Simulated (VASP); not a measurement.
# YbI2 (P-3m1) in VASP: notebook

Runs on YbI2. Level: PBEsol+U. Tasks: single point.

All numbers are computed with VASP 6.6.1; they aren't measurements. Logs are shortened: lines on timing, memory, paths and dates and some standing lists are left out, and cuts for length are marked.

### 1 The cell of the first run

It takes space group P-3m1 (No. 164, trigonal). Conventional cell: a = 4.496 Å, b = 4.496 Å, c = 7.697 Å, α = 90.00°, β = 90.00°, γ = 120.00°. Within 4.1 Å of Yb (site symmetry -3m) lie 6 I at 3.15 Å. I (site symmetry 3m) has 3 Yb at 3.15 Å within 4.1 Å.

### 2 Single point, PBEsol+U, collinear spin, ferromagnetic start

The input, INCAR:

```
PREC = Accurate
ENCUT = 520
EDIFF = 1E-6
ISMEAR = -1
SIGMA = 0.05
LREAL = F
LASPH = T
NELM = 150
ALGO = Normal
ISIF = 2
LWAVE = F
LCHARG = T
ISPIN = 2
MAGMOM = 1 0 0
LORBIT = 11
LMAXMIX = 6
LDAU = T
LDAUTYPE = 2
LDAUL = 3 -1
LDAUU = 3 0
LDAUJ = 0 0
LDAUPRINT = 1
GGA = PS
LELF = T
LVHAR = T
NBANDS = 30
```

The input, KPOINTS:

```
regular mesh
0
Gamma
  6 6 3
```

The input, POSCAR:

```
YbI2
1.0
    4.4956981404      0.0000000000      0.0000000000
   -2.2478490702      3.8933887973      0.0000000000
    0.0000000000      0.0000000000      7.6970320000
Yb I
1 2
Direct
    0.0000000000      0.0000000000      0.0000000000
    0.3333333333      0.6666666667      0.7691190000
    0.6666666667      0.3333333333      0.2308810000
```

Potentials or basis: VASP PAW PBE potentials, release 64 (Yb, I).

Started as:

```
$ cat potpaw_PBE.64/Yb/POTCAR potpaw_PBE.64/I/POTCAR > POTCAR
$ mpirun -np 1 vasp_std > vasp.out
```

OUTCAR:

```text
PREC = Accurate
   ENCUT = 520
   EDIFF = 1E-6
   ISMEAR = -1
   LREAL = F
   LASPH = T
   NELM = 150
   ISIF = 2
   ISPIN = 2
   LORBIT = 11
   GGA = PS

 ion  position               nearest neighbor table
   1  0.000  0.000  0.000-   2 3.15   3 3.15   2 3.15   3 3.15   3 3.15   2 3.15
   2  0.333  0.667  0.769-   1 3.15   1 3.15   1 3.15
   3  0.667  0.333  0.231-   1 3.15   1 3.15   1 3.15

  LATTYP: Found a hexagonal cell.
 ALAT       =     4.4956981404
 C/A-ratio  =     1.7120882585

  Lattice vectors:

 A1 = (   4.4956981404,   0.0000000000,   0.0000000000)
 A2 = (  -2.2478490702,   3.8933887973,   0.0000000000)
 A3 = (   0.0000000000,   0.0000000000,   7.6970320000)

Analysis of symmetry for initial positions (statically):
=====================================================================
 Subroutine PRICEL returns:
 Original cell was already a primitive cell.

 Routine SETGRP: Setting up the symmetry group for a
 hexagonal supercell.

 Subroutine GETGRP returns: Found 12 space group operations
 (whereof 12 operations were pure point group operations)
 out of a pool of 24 trial point group operations.

The static configuration has the point symmetry D_3d.

Analysis of symmetry for dynamics (positions and initial velocities):
=====================================================================
 Subroutine PRICEL returns:
 Original cell was already a primitive cell.

 Routine SETGRP: Setting up the symmetry group for a
 hexagonal supercell.

 Subroutine GETGRP returns: Found 12 space group operations
 (whereof 12 operations were pure point group operations)
 out of a pool of 24 trial point group operations.

The dynamic configuration has the point symmetry D_3d.

Analysis of structural, dynamic, and magnetic symmetry:
=====================================================================
 Subroutine PRICEL returns:
 Original cell was already a primitive cell.

 Routine SETGRP: Setting up the symmetry group for a
 hexagonal supercell.

 Subroutine GETGRP returns: Found 12 space group operations
 (whereof 12 operations were pure point group operations)
 out of a pool of 24 trial point group operations.

The overall configuration has the point symmetry D_3d.

 Subroutine INISYM returns: Found 12 space group operations
 (whereof 12 operations are pure point group operations),
 and found     1 'primitive' translations

----------------------------------------------------------------------------------------

                                     Primitive cell

  volume of cell :     134.7250

  direct lattice vectors                    reciprocal lattice vectors
     4.495698140  0.000000000  0.000000000     0.222434863  0.128422828  0.000000000
    -2.247849070  3.893388797  0.000000000     0.000000000  0.256845656  0.000000000
     0.000000000  0.000000000  7.697032000     0.000000000  0.000000000  0.129920208
[... 130 lines left out ...]
 -0.0000  0.0000  0.9874  0.0000 -0.0000 -0.0010  0.0000
 -0.0010 -0.0000  0.0000  0.9885 -0.0000 -0.0000 -0.0000
  0.0000 -0.0010 -0.0000 -0.0000  0.9874  0.0000 -0.0000
  0.0000 -0.0000 -0.0010 -0.0000  0.0000  0.9874 -0.0000
 -0.0000  0.0000  0.0000 -0.0000 -0.0000 -0.0000  0.9870

spin component  2

  0.9877 -0.0000 -0.0000 -0.0010  0.0000  0.0000 -0.0000
 -0.0000  0.9873  0.0000 -0.0000 -0.0010 -0.0000  0.0000
 -0.0000  0.0000  0.9873  0.0000 -0.0000 -0.0010  0.0000
 -0.0010 -0.0000  0.0000  0.9884 -0.0000 -0.0000 -0.0000
  0.0000 -0.0010 -0.0000 -0.0000  0.9873  0.0000 -0.0000
  0.0000 -0.0000 -0.0010 -0.0000  0.0000  0.9873 -0.0000
 -0.0000  0.0000  0.0000 -0.0000 -0.0000 -0.0000  0.9869

 occupancies and eigenvectors

  o =  0.9863  v =  0.0000  0.0000  0.0000  0.0000  0.0000  0.0000  0.0000 -0.0000  0.0000 -0.7051 -0.0000  0.0000 -0.7091  0.0000      0.0000  0.0000  0.0000  0.0000  0.0000  0.0000  0.0000  0.0000  0.0000  0.0000  0.0000  0.0000  0.0000  0.0000
  o =  0.9863  v =  0.0000  0.0000  0.0000  0.0000  0.0000  0.0000  0.0000 -0.0000 -0.7091 -0.0000 -0.0000 -0.7051 -0.0000 -0.0000      0.0000  0.0000  0.0000  0.0000  0.0000  0.0000  0.0000  0.0000  0.0000  0.0000  0.0000  0.0000  0.0000  0.0000
  o =  0.9864  v = -0.0000  0.0000 -0.7075 -0.0000  0.0000 -0.7067  0.0000  0.0000  0.0000  0.0000  0.0000  0.0000  0.0000  0.0000      0.0000  0.0000  0.0000  0.0000  0.0000  0.0000  0.0000  0.0000  0.0000  0.0000  0.0000  0.0000  0.0000  0.0000
  o =  0.9864  v =  0.0000  0.7067  0.0000  0.0000  0.7075  0.0000  0.0000  0.0000  0.0000  0.0000  0.0000  0.0000  0.0000  0.0000      0.0000  0.0000  0.0000  0.0000  0.0000  0.0000  0.0000  0.0000  0.0000  0.0000  0.0000  0.0000  0.0000  0.0000
  o =  0.9869  v =  0.0000  0.0000  0.0000  0.0000  0.0000  0.0000  0.0000  0.0000 -0.0000 -0.0000  0.0000 -0.0000  0.0000  1.0000      0.0000  0.0000  0.0000  0.0000  0.0000  0.0000  0.0000  0.0000  0.0000  0.0000  0.0000  0.0000  0.0000  0.0000
  o =  0.9870  v =  0.0000 -0.0000 -0.0000 -0.0000 -0.0000  0.0000  1.0000  0.0000  0.0000  0.0000  0.0000  0.0000  0.0000  0.0000      0.0000  0.0000  0.0000  0.0000  0.0000  0.0000  0.0000  0.0000  0.0000  0.0000  0.0000  0.0000  0.0000  0.0000
  o =  0.9870  v =  0.0000  0.0000  0.0000  0.0000  0.0000  0.0000  0.0000  0.8123 -0.0000 -0.0000  0.5833 -0.0000 -0.0000 -0.0000      0.0000  0.0000  0.0000  0.0000  0.0000  0.0000  0.0000  0.0000  0.0000  0.0000  0.0000  0.0000  0.0000  0.0000
  o =  0.9872  v =  0.8124  0.0000 -0.0000  0.5831  0.0000 -0.0000  0.0000  0.0000  0.0000  0.0000  0.0000  0.0000  0.0000  0.0000      0.0000  0.0000  0.0000  0.0000  0.0000  0.0000  0.0000  0.0000  0.0000  0.0000  0.0000  0.0000  0.0000  0.0000
  o =  0.9883  v =  0.0000  0.0000  0.0000  0.0000  0.0000  0.0000  0.0000  0.0000 -0.0000  0.7091 -0.0000  0.0000 -0.7051 -0.0000      0.0000  0.0000  0.0000  0.0000  0.0000  0.0000  0.0000  0.0000  0.0000  0.0000  0.0000  0.0000  0.0000  0.0000
  o =  0.9883  v =  0.0000  0.0000  0.0000  0.0000  0.0000  0.0000  0.0000  0.0000  0.7051  0.0000 -0.0000 -0.7091 -0.0000  0.0000      0.0000  0.0000  0.0000  0.0000  0.0000  0.0000  0.0000  0.0000  0.0000  0.0000  0.0000  0.0000  0.0000  0.0000
  o =  0.9883  v =  0.0000 -0.0000  0.7067 -0.0000  0.0000 -0.7075 -0.0000  0.0000  0.0000  0.0000  0.0000  0.0000  0.0000  0.0000      0.0000  0.0000  0.0000  0.0000  0.0000  0.0000  0.0000  0.0000  0.0000  0.0000  0.0000  0.0000  0.0000  0.0000
  o =  0.9883  v = -0.0000 -0.7075 -0.0000  0.0000  0.7067  0.0000 -0.0000  0.0000  0.0000  0.0000  0.0000  0.0000  0.0000  0.0000      0.0000  0.0000  0.0000  0.0000  0.0000  0.0000  0.0000  0.0000  0.0000  0.0000  0.0000  0.0000  0.0000  0.0000
  o =  0.9891  v =  0.0000  0.0000  0.0000  0.0000  0.0000  0.0000  0.0000  0.5833  0.0000 -0.0000 -0.8123 -0.0000  0.0000 -0.0000      0.0000  0.0000  0.0000  0.0000  0.0000  0.0000  0.0000  0.0000  0.0000  0.0000  0.0000  0.0000  0.0000  0.0000
  o =  0.9892  v = -0.5831  0.0000  0.0000  0.8124 -0.0000 -0.0000  0.0000  0.0000  0.0000  0.0000  0.0000  0.0000  0.0000  0.0000      0.0000  0.0000  0.0000  0.0000  0.0000  0.0000  0.0000  0.0000  0.0000  0.0000  0.0000  0.0000  0.0000  0.0000

 number of electron      38.0000007 magnetization      -0.0001016

 Free energy of the ion-electron system (eV)
  ---------------------------------------------------
  ext. energy  EPLUGINS =         0.00000000
  ---------------------------------------------------
  free energy    TOTEN  =       -11.55238071 eV

  energy without entropy =      -11.55238065  energy(sigma->0) =      -11.55238068

 E-fermi :   3.1687     XC(G=0):  -7.7952

 val. band max:        2.2652532569   @ k =   0.0000   0.0000   0.0000
 cond. band min:       3.9175208596   @ k =   0.5000  -0.0000   0.0000
 fundamental gap:      1.6522676027
 Fermi energy:         3.1686921975

 spin component 1

 k-point     1 :       0.0000    0.0000    0.0000
  band No.  band energies     occupation
      1     -48.4132      1.00000
      2     -20.9963      1.00000
      3     -20.9548      1.00000
      4     -20.9548      1.00000
      5     -11.1907      1.00000
      6     -10.7682      1.00000
[... 550 lines left out ...]
     29       9.7481      0.00000
     30       9.8187      0.00000
 Fermi energy:         3.1686921975

 spin component 2

 k-point     1 :       0.0000    0.0000    0.0000
  band No.  band energies     occupation
      1     -48.4133      1.00000
      2     -20.9964      1.00000
      3     -20.9549      1.00000
      4     -20.9549      1.00000
      5     -11.1908      1.00000
      6     -10.7684      1.00000
[... 550 lines left out ...]
     29       9.7489      0.00000
     30       9.8185      0.00000

------------------------ aborting loop because EDIFF is reached ----------------------------------------

  FORCE on cell =-STRESS in cart. coord.  units (eV):
  Direction    XX          YY          ZZ          XY          YZ          ZX
  --------------------------------------------------------------------------------------
  -------------------------------------------------------------------------------------
  Total       -0.7734723     -0.7734723     -0.5342884      0.0000000      0.0000000      0.0000000
  in kB       -9.1982906     -9.1982906     -6.3538664      0.0000000      0.0000000      0.0000000
  external PRESSURE =      -8.2501492 kB  Pullay stress =       0.0000000 kB

 VOLUME and BASIS-vectors are now :
 -----------------------------------------------------------------------------
  energy-cutoff  :      520.00
  volume of cell :      134.73
      direct lattice vectors                 reciprocal lattice vectors
     4.495698140  0.000000000  0.000000000     0.222434863  0.128422828  0.000000000
    -2.247849070  3.893388797  0.000000000     0.000000000  0.256845656  0.000000000
     0.000000000  0.000000000  7.697032000     0.000000000  0.000000000  0.129920208

 POSITION                                       TOTAL-FORCE (eV/Angst)
 -----------------------------------------------------------------------------------
      0.00000      0.00000      0.00000         0.000000      0.000000      0.000000
     -0.00000      2.59559      5.91993        -0.000000     -0.000000      0.163137
      2.24785      1.29780      1.77710         0.000000      0.000000     -0.163137
 -----------------------------------------------------------------------------------
    total drift:                               -0.000000     -0.000000     -0.000000

  FREE ENERGIE OF THE ION-ELECTRON SYSTEM (eV)
  ---------------------------------------------------
  free  energy   TOTEN  =       -11.5523807085 eV

  energy  without entropy=      -11.5523806485  energy(sigma->0) =      -11.55238068

 total charge

# of ion       s       p       d       f       tot
--------------------------------------------------
    1        2.095   6.029   0.242  13.818  22.184
    2        1.498   2.817   0.010   0.000   4.326
    3        1.498   2.817   0.010   0.000   4.326
--------------------------------------------------
tot          5.092  11.663   0.263  13.818  30.837

 magnetization (x)

# of ion       s       p       d       f       tot
--------------------------------------------------
    1        0.000  -0.000   0.000   0.000   0.000
    2       -0.000  -0.000   0.000   0.000  -0.000
    3       -0.000  -0.000   0.000   0.000  -0.000
--------------------------------------------------
tot         -0.000  -0.000   0.000   0.000  -0.000
```

Run time: 2.8 min. Hardware: 1 thread of Intel Xeon 6975P-C (Granite Rapids), shared host; peak memory 0.4 GiB.

What came out:

```yaml
Free_energy: -11.5524 eV
Pressure: -0.8 GPa
Largest_force: 0.163 eV/Å
Band_gap_on_the_k_mesh: 1.65 eV (least direct gap 1.70 eV)
Net_moment: 0.00 μB per cell
Valence_electrons_inside_the_program's_atomic_spheres: Yb 22.18; I 4.33
```

Forces on the atoms (eV/Å):
```
Yb   0.000  0.000  0.000
I    0.000  0.000  0.163
I    0.000  0.000 -0.163
```

Eigenvalues of the final occupation matrices:
```tsv
site	spin	trace	eigenvalues
site 1 f	1	6.91	0.99 0.99 0.99 0.99 0.99 0.99 0.99
site 1 f	2	6.91	0.99 0.99 0.99 0.99 0.99 0.99 0.99
```

Caveat: the PAW data sets were made with another functional, which shifts forces and pressure a little; spin-orbit coupling is left out, which moves the levels of the heavy elements; this functional lacks dispersion, which binds layers or chains, so the pressure and a relaxed spacing across them are unreliable. The state reached can hang on the start; a lower one may exist.

(Continued in part 2 of 2.)
